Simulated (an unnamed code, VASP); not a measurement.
# Cross-check of TiFe between VASP and the unnamed code

One calculation is typed for both programs; each brings its own data sets and cutoff. How far apart do they land? The cell is taken from a series of VASP runs on this material, whose earlier steps may have relaxed, scaled or displaced it; both programs get it as it stands.

Method: plane waves, with VASP 6.6.1 beside it; relaxation of cell and atoms at LDA, in the unnamed code.

**1. The structure**

It takes space group Pm-3m (No. 221, cubic). Conventional cell: a = 2.884 Å, b = 2.884 Å, c = 2.884 Å, α = 90.00°, β = 90.00°, γ = 90.00°. Nearest to Fe lie 8 Ti at 2.50 Å. Ti has 8 Fe at 2.50 Å nearest. Farther neighbours are not listed.

**2. VASP: relaxation of cell and atoms, LDA**

The relaxed volume is the usual yardstick between codes: its relative difference is about their pressure difference at one cell divided by the bulk modulus.

Lines of VASP's logs that name or quote its potential files are left out.

Contents of INCAR:

```
SYSTEM = TiFe
PREC = Accurate
ENCUT = 450
EDIFF = 1E-06
NELM = 100
ISMEAR = 1
SIGMA = 0.15
LREAL = .FALSE.
ALGO = Normal
GGA = CA
NBANDS = 17
ISPIN = 2
MAGMOM = 3 1
LMAXMIX = 4
LORBIT = 11
LWAVE = .FALSE.
LCHARG = .FALSE.
KPAR = 4
IBRION = 2
NSW = 50
ISIF = 3
EDIFFG = -0.004
```

Contents of POSCAR:

```
TiFe
1.0
    2.8844943818      0.0000000000      0.0000000000
    0.0000000000      2.8844943818      0.0000000000
    0.0000000000      0.0000000000      2.8844943818
Fe Ti
1 1
Direct
    0.0000000000      0.0000000000      0.0000000000
    0.5000000000      0.5000000000      0.5000000000
```

Contents of KPOINTS:

```
Automatic mesh
0
Gamma
16 16 16
0 0 0
```

The projector-augmented-wave data sets are Fe and Ti_sv (LDA family, release 64).

Command:

```
> mpirun -np 4 vasp_std
```

Numbers of over 12 decimals in the logs are rounded to 6 here.

What it wrote:

```text
[banner, memory and clock lines left out]
running    4 mpi-ranks, on    1 nodes
 distrk:  each k-point on    1 cores,    4 groups
 distr:  one band on    1 cores,    1 groups

 POSCAR found type information on POSCAR FeTi
 POSCAR found :  2 types and       2 ions
 LDA part: xc-table for (Slater(with rela. corr.)+CA(PZ))
 , standard interpolation
 POSCAR, INCAR and KPOINTS ok, starting setup
 FFT: planning ... GRIDC
 FFT: planning ... GRID_SOFT
 FFT: planning ... GRID
 WAVECAR not read
 entering main loop
       N       E                     dE             d eps       ncg     rms          rms(c)
DAV:   1     0.148378930261E+03    0.14838E+03   -0.95437E+03 11684   0.143E+03
DAV:   2    -0.739755998747E+01   -0.15578E+03   -0.15029E+03 11513   0.339E+02
DAV:   3    -0.194969956394E+02   -0.12099E+02   -0.11915E+02 17606   0.897E+01
DAV:   4    -0.200113006193E+02   -0.51430E+00   -0.51205E+00 13735   0.144E+01
DAV:   5    -0.200287906894E+02   -0.17490E-01   -0.17485E-01 15134   0.267E+00    0.204E+01
DAV:   6    -0.208216260898E+02   -0.79284E+00   -0.18474E+01 11732   0.588E+01    0.144E+01
DAV:   7    -0.200926095373E+02    0.72902E+00   -0.21526E+01 14955   0.501E+01    0.140E+01
DAV:   8    -0.189417770501E+02    0.11508E+01   -0.51116E+00 15489   0.241E+01    0.330E+00
DAV:   9    -0.189167205058E+02    0.25057E-01   -0.13412E-01 14243   0.371E+00    0.188E+00
DAV:  10    -0.189181049078E+02   -0.13844E-02   -0.77559E-02 14364   0.276E+00    0.838E-01
DAV:  11    -0.189158425619E+02    0.22623E-02   -0.11158E-02 13806   0.125E+00    0.268E-01
DAV:  12    -0.189161737288E+02   -0.33117E-03   -0.10897E-03 13351   0.342E-01    0.105E-01
DAV:  13    -0.189161360423E+02    0.37687E-04   -0.23126E-04 15467   0.132E-01    0.588E-02
DAV:  14    -0.189161235240E+02    0.12518E-04   -0.19357E-05 14977   0.410E-02    0.284E-02
DAV:  15    -0.189161215407E+02    0.19833E-05   -0.69502E-06 12283   0.254E-02    0.177E-02
DAV:  16    -0.189161203463E+02    0.11944E-05   -0.20677E-06  9009   0.132E-02    0.382E-03
DAV:  17    -0.189161204460E+02   -0.99731E-07   -0.40621E-07  6110   0.630E-03
   1 F= -.18916120E+02 E0= -.18916332E+02  d E =-.189161E+02  mag=     0.0000
 curvature:   0.00 expect dE= 0.000E+00 dE for cont linesearch  0.000E+00
 trial: gam= 0.00000 g(F)=  0.000E+00 g(S)=  0.123E-03 ort = 0.000E+00 (trialstep = 0.100E+01)
 search vector abs. value=  0.123E-03
 bond charge predicted
       N       E                     dE             d eps       ncg     rms          rms(c)
DAV:   1    -0.189182417950E+02   -0.21214E-02   -0.48199E-02 11960   0.314E+00    0.433E-01
DAV:   2    -0.189184588345E+02   -0.21704E-03   -0.22095E-02 12895   0.194E+00    0.586E-01
DAV:   3    -0.189165475308E+02    0.19113E-02   -0.18395E-02 16358   0.152E+00    0.266E-01
DAV:   4    -0.189160302188E+02    0.51731E-03   -0.16559E-03 15377   0.417E-01    0.406E-02
DAV:   5    -0.189160585231E+02   -0.28304E-04   -0.81226E-05 16379   0.538E-02    0.371E-02
DAV:   6    -0.189160831643E+02   -0.24641E-04   -0.54131E-05 19082   0.384E-02    0.215E-02
DAV:   7    -0.189160894036E+02   -0.62392E-05   -0.17086E-05 14085   0.329E-02    0.396E-03
DAV:   8    -0.189160895120E+02   -0.10845E-06   -0.27300E-06 10744   0.118E-02
   2 F= -.18916090E+02 E0= -.18916289E+02  d E =0.309340E-04  mag=     0.0000
 trial-energy change:    0.000031  1 .order    0.000009   -0.000123    0.000140
 step:   0.3514(harm=  0.4664)  dis= 0.00000  next Energy=   -18.916141 (dE=-0.206E-04)
 bond charge predicted
       N       E                     dE             d eps       ncg     rms          rms(c)
DAV:   1    -0.189170501163E+02   -0.96071E-03   -0.20266E-02 11904   0.204E+00    0.281E-01
DAV:   2    -0.189171389490E+02   -0.88833E-04   -0.93741E-03 12969   0.126E+00    0.378E-01
DAV:   3    -0.189163366862E+02    0.80226E-03   -0.78229E-03 16356   0.989E-01    0.174E-01
DAV:   4    -0.189161189157E+02    0.21777E-03   -0.70534E-04 15344   0.272E-01    0.253E-02
DAV:   5    -0.189161313552E+02   -0.12440E-04   -0.33504E-05 16383   0.370E-02    0.242E-02
DAV:   6    -0.189161412870E+02   -0.99317E-05   -0.22142E-05 18523   0.237E-02    0.139E-02
DAV:   7    -0.189161442123E+02   -0.29253E-05   -0.74729E-06 13136   0.215E-02    0.235E-03
DAV:   8    -0.189161442795E+02   -0.67184E-07   -0.11758E-06  9437   0.702E-03
   3 F= -.18916144E+02 E0= -.18916352E+02  d E =-.238335E-04  mag=    -0.0000
 curvature:  -0.22 expect dE=-0.250E-06 dE for cont linesearch -0.250E-06
 trial: gam= 0.00000 g(F)=  0.593E-65 g(S)=  0.112E-05 ort =-0.117E-04 (trialstep = 0.870E+00)
 search vector abs. value=  0.112E-05
 reached required accuracy - stopping structural energy minimisation
```

Parts of OUTCAR (step 2):

```text
ion  position               nearest neighbor table
   1  0.000  0.000  0.000-   2 2.50   2 2.50   2 2.50   2 2.50   2 2.50   2 2.50   2 2.50   2 2.50

  LATTYP: Found a simple cubic cell.
 ALAT       =     2.8844943818

 Subroutine GETGRP returns: Found 48 space group operations
 (whereof 48 operations were pure point group operations)

The static configuration has the point symmetry O_h .

 Found    165 irreducible k-points:

   k-points           NKPTS =    165   k-points in BZ     NKDIM =    165   number of bands    NBANDS=     17

   dimension x,y,z NGX =    20 NGY =   20 NGZ =   20
   dimension x,y,z NGXF=    40 NGYF=   40 NGZF=   40

   ENCUT  =  450.0 eV  33.07 Ry    5.75 a.u.   4.99  4.99  4.99*2*pi/ulx,y,z

   NELECT =      20.0000    total number of electrons

 k-points in reciprocal lattice and weights: Automatic mesh
   0.00000000  0.00000000  0.00000000       0.000
   0.06250000  0.00000000  0.00000000       0.001
   0.12500000  0.00000000  0.00000000       0.001
   0.18750000  0.00000000  0.00000000       0.001
   0.25000000  0.00000000  0.00000000       0.001
   0.31250000  0.00000000  0.00000000       0.001
   0.37500000  0.00000000  0.00000000       0.001
   0.43750000  0.00000000  0.00000000       0.001
   0.50000000  0.00000000  0.00000000       0.001
[...]
0.50000000  0.50000000  0.43750000       0.001
   0.50000000  0.50000000  0.50000000       0.000

 average (electrostatic) potential at core
       1 -40.6467       2 -71.5128

 E-fermi :   9.0932

 spin component 1
 k-point     1 :       0.0000    0.0000    0.0000
  band No.  band energies     occupation
    ...
      6       4.9458      1.00000
      7       4.9458      1.00000
      8       8.0157      1.00000
      9       8.0157      1.00000
     10       8.0157      1.00000
     11      10.4402     -0.00000
     12      10.4402     -0.00000
     13      12.5862      0.00000
     14      12.5862      0.00000
     15      12.5862      0.00000
    ...

 k-point     2 :       0.0625    0.0000    0.0000
  band No.  band energies     occupation
    ...
      6       4.9873      1.00000
      7       4.9954      1.00000
      8       8.0096      1.00000
      9       8.0096      1.00000
     10       8.0355      1.00000
     11      10.3856     -0.00000
     12      10.4620     -0.00000
     13      12.4526      0.00000
     14      12.4526      0.00000
     15      12.5604      0.00000
    ...

 k-point     3 :       0.1250    0.0000    0.0000
  band No.  band energies     occupation
    ...
      6       5.1107      1.00000
      7       5.1362      1.00000
      8       7.9936      1.00000
      9       7.9936      1.00000
     10       8.0931      1.00000
     11      10.2249     -0.00000
     12      10.5211     -0.00000
     13      12.1026      0.00000
     14      12.1026      0.00000
     15      12.4857      0.00000
    ...

 k-point     4 :       0.1875    0.0000    0.0000
  band No.  band energies     occupation
    ...
      6       5.3116      1.00000
      7       5.3426      1.00000
      8       7.9739      1.00000
      9       7.9739      1.00000
     10       8.1830      1.00000
     11       9.9669     -0.00000
     12      10.5970     -0.00000
     13      11.6384     -0.00000
     14      11.6384     -0.00000
     15      12.3701      0.00000
    ...

 k-point     5 :       0.2500    0.0000    0.0000
  band No.  band energies     occupation
    ...
      6       5.5724      1.00000
      7       5.5819      1.00000
      8       7.9585      1.00000
      9       7.9585      1.00000
     10       8.2959      1.00000
     11       9.6276     -0.00000
     12      10.6487     -0.00000
     13      11.1516     -0.00000
     14      11.1516     -0.00000
     15      12.2270      0.00000
    ...

 k-point     6 :       0.3125    0.0000    0.0000
  band No.  band energies     occupation
    ...
      6       5.7664      1.00000
      7       5.9073      1.00000
      8       7.9539      1.00000
      9       7.9539      1.00000
     10       8.4174      1.00000
     11       9.2317     -0.01521
     12      10.6127     -0.00000
     13      10.7066     -0.00000
     14      10.7066     -0.00000
     15      12.0753     -0.00000
    ...

  Total        0.0039385      0.0039385      0.0039385      0.0000000      0.0000000     -0.0000000
  in kB        0.2631983      0.2631983      0.2631983      0.0000000      0.0000000     -0.0000000
  external PRESSURE =       0.2631983 kB  Pullay stress =       0.0000000 kB

  energy-cutoff  :      450.00
  volume of cell :       23.97
      direct lattice vectors                 reciprocal lattice vectors
     2.883488358 -0.000000000  0.000000000     0.346802163  0.000000000  0.000000000
    -0.000000000  2.883488358  0.000000000     0.000000000  0.346802163 -0.000000000
    -0.000000000  0.000000000  2.883488358    -0.000000000 -0.000000000  0.346802163

 POSITION                                       TOTAL-FORCE (eV/Angst)
 -----------------------------------------------------------------------------------
      0.00000      0.00000      0.00000         0.000000     -0.000000      0.000000
      1.44174      1.44174      1.44174        -0.000000      0.000000      0.000000
 -----------------------------------------------------------------------------------
    total drift:                                0.000000      0.000000      0.000000

  FREE ENERGIE OF THE ION-ELECTRON SYSTEM (eV)
  ---------------------------------------------------
  free  energy   TOTEN  =       -18.9161442795 eV

  energy  without entropy=      -18.9167664562  energy(sigma->0) =      -18.91635167

 reached required accuracy - stopping structural energy minimisation

 total charge
# of ion       s       p       d       tot
------------------------------------------
    1        0.544   0.529   6.463   7.537
    2        2.284   6.228   1.994  10.507
--------------------------------------------------
tot          2.828   6.758   8.457  18.043

 magnetization (x)
# of ion       s       p       d       tot
------------------------------------------
    1        0.000   0.000  -0.000  -0.000
    2       -0.000   0.000   0.000   0.000
--------------------------------------------------
tot         -0.000   0.000  -0.000  -0.000

[... 3 further parts left out ...]
```

The moments of VASP's start collapse, so its state is non-magnetic.

[end of part 1 of 2]

[Lines on the potential files, build, host, timing and source positions are cut from VASP's logs without a mark.]

[Logs are printed without paths, hosts, clocks, repeated set-up lines and the standing remarks that a program may print on its own settings, such as how far it seeks lower states.]

[Hosts, paths, dates, database ids (printed as entryN), source tags and the programs' standing remarks are cut or masked in the printed files.]
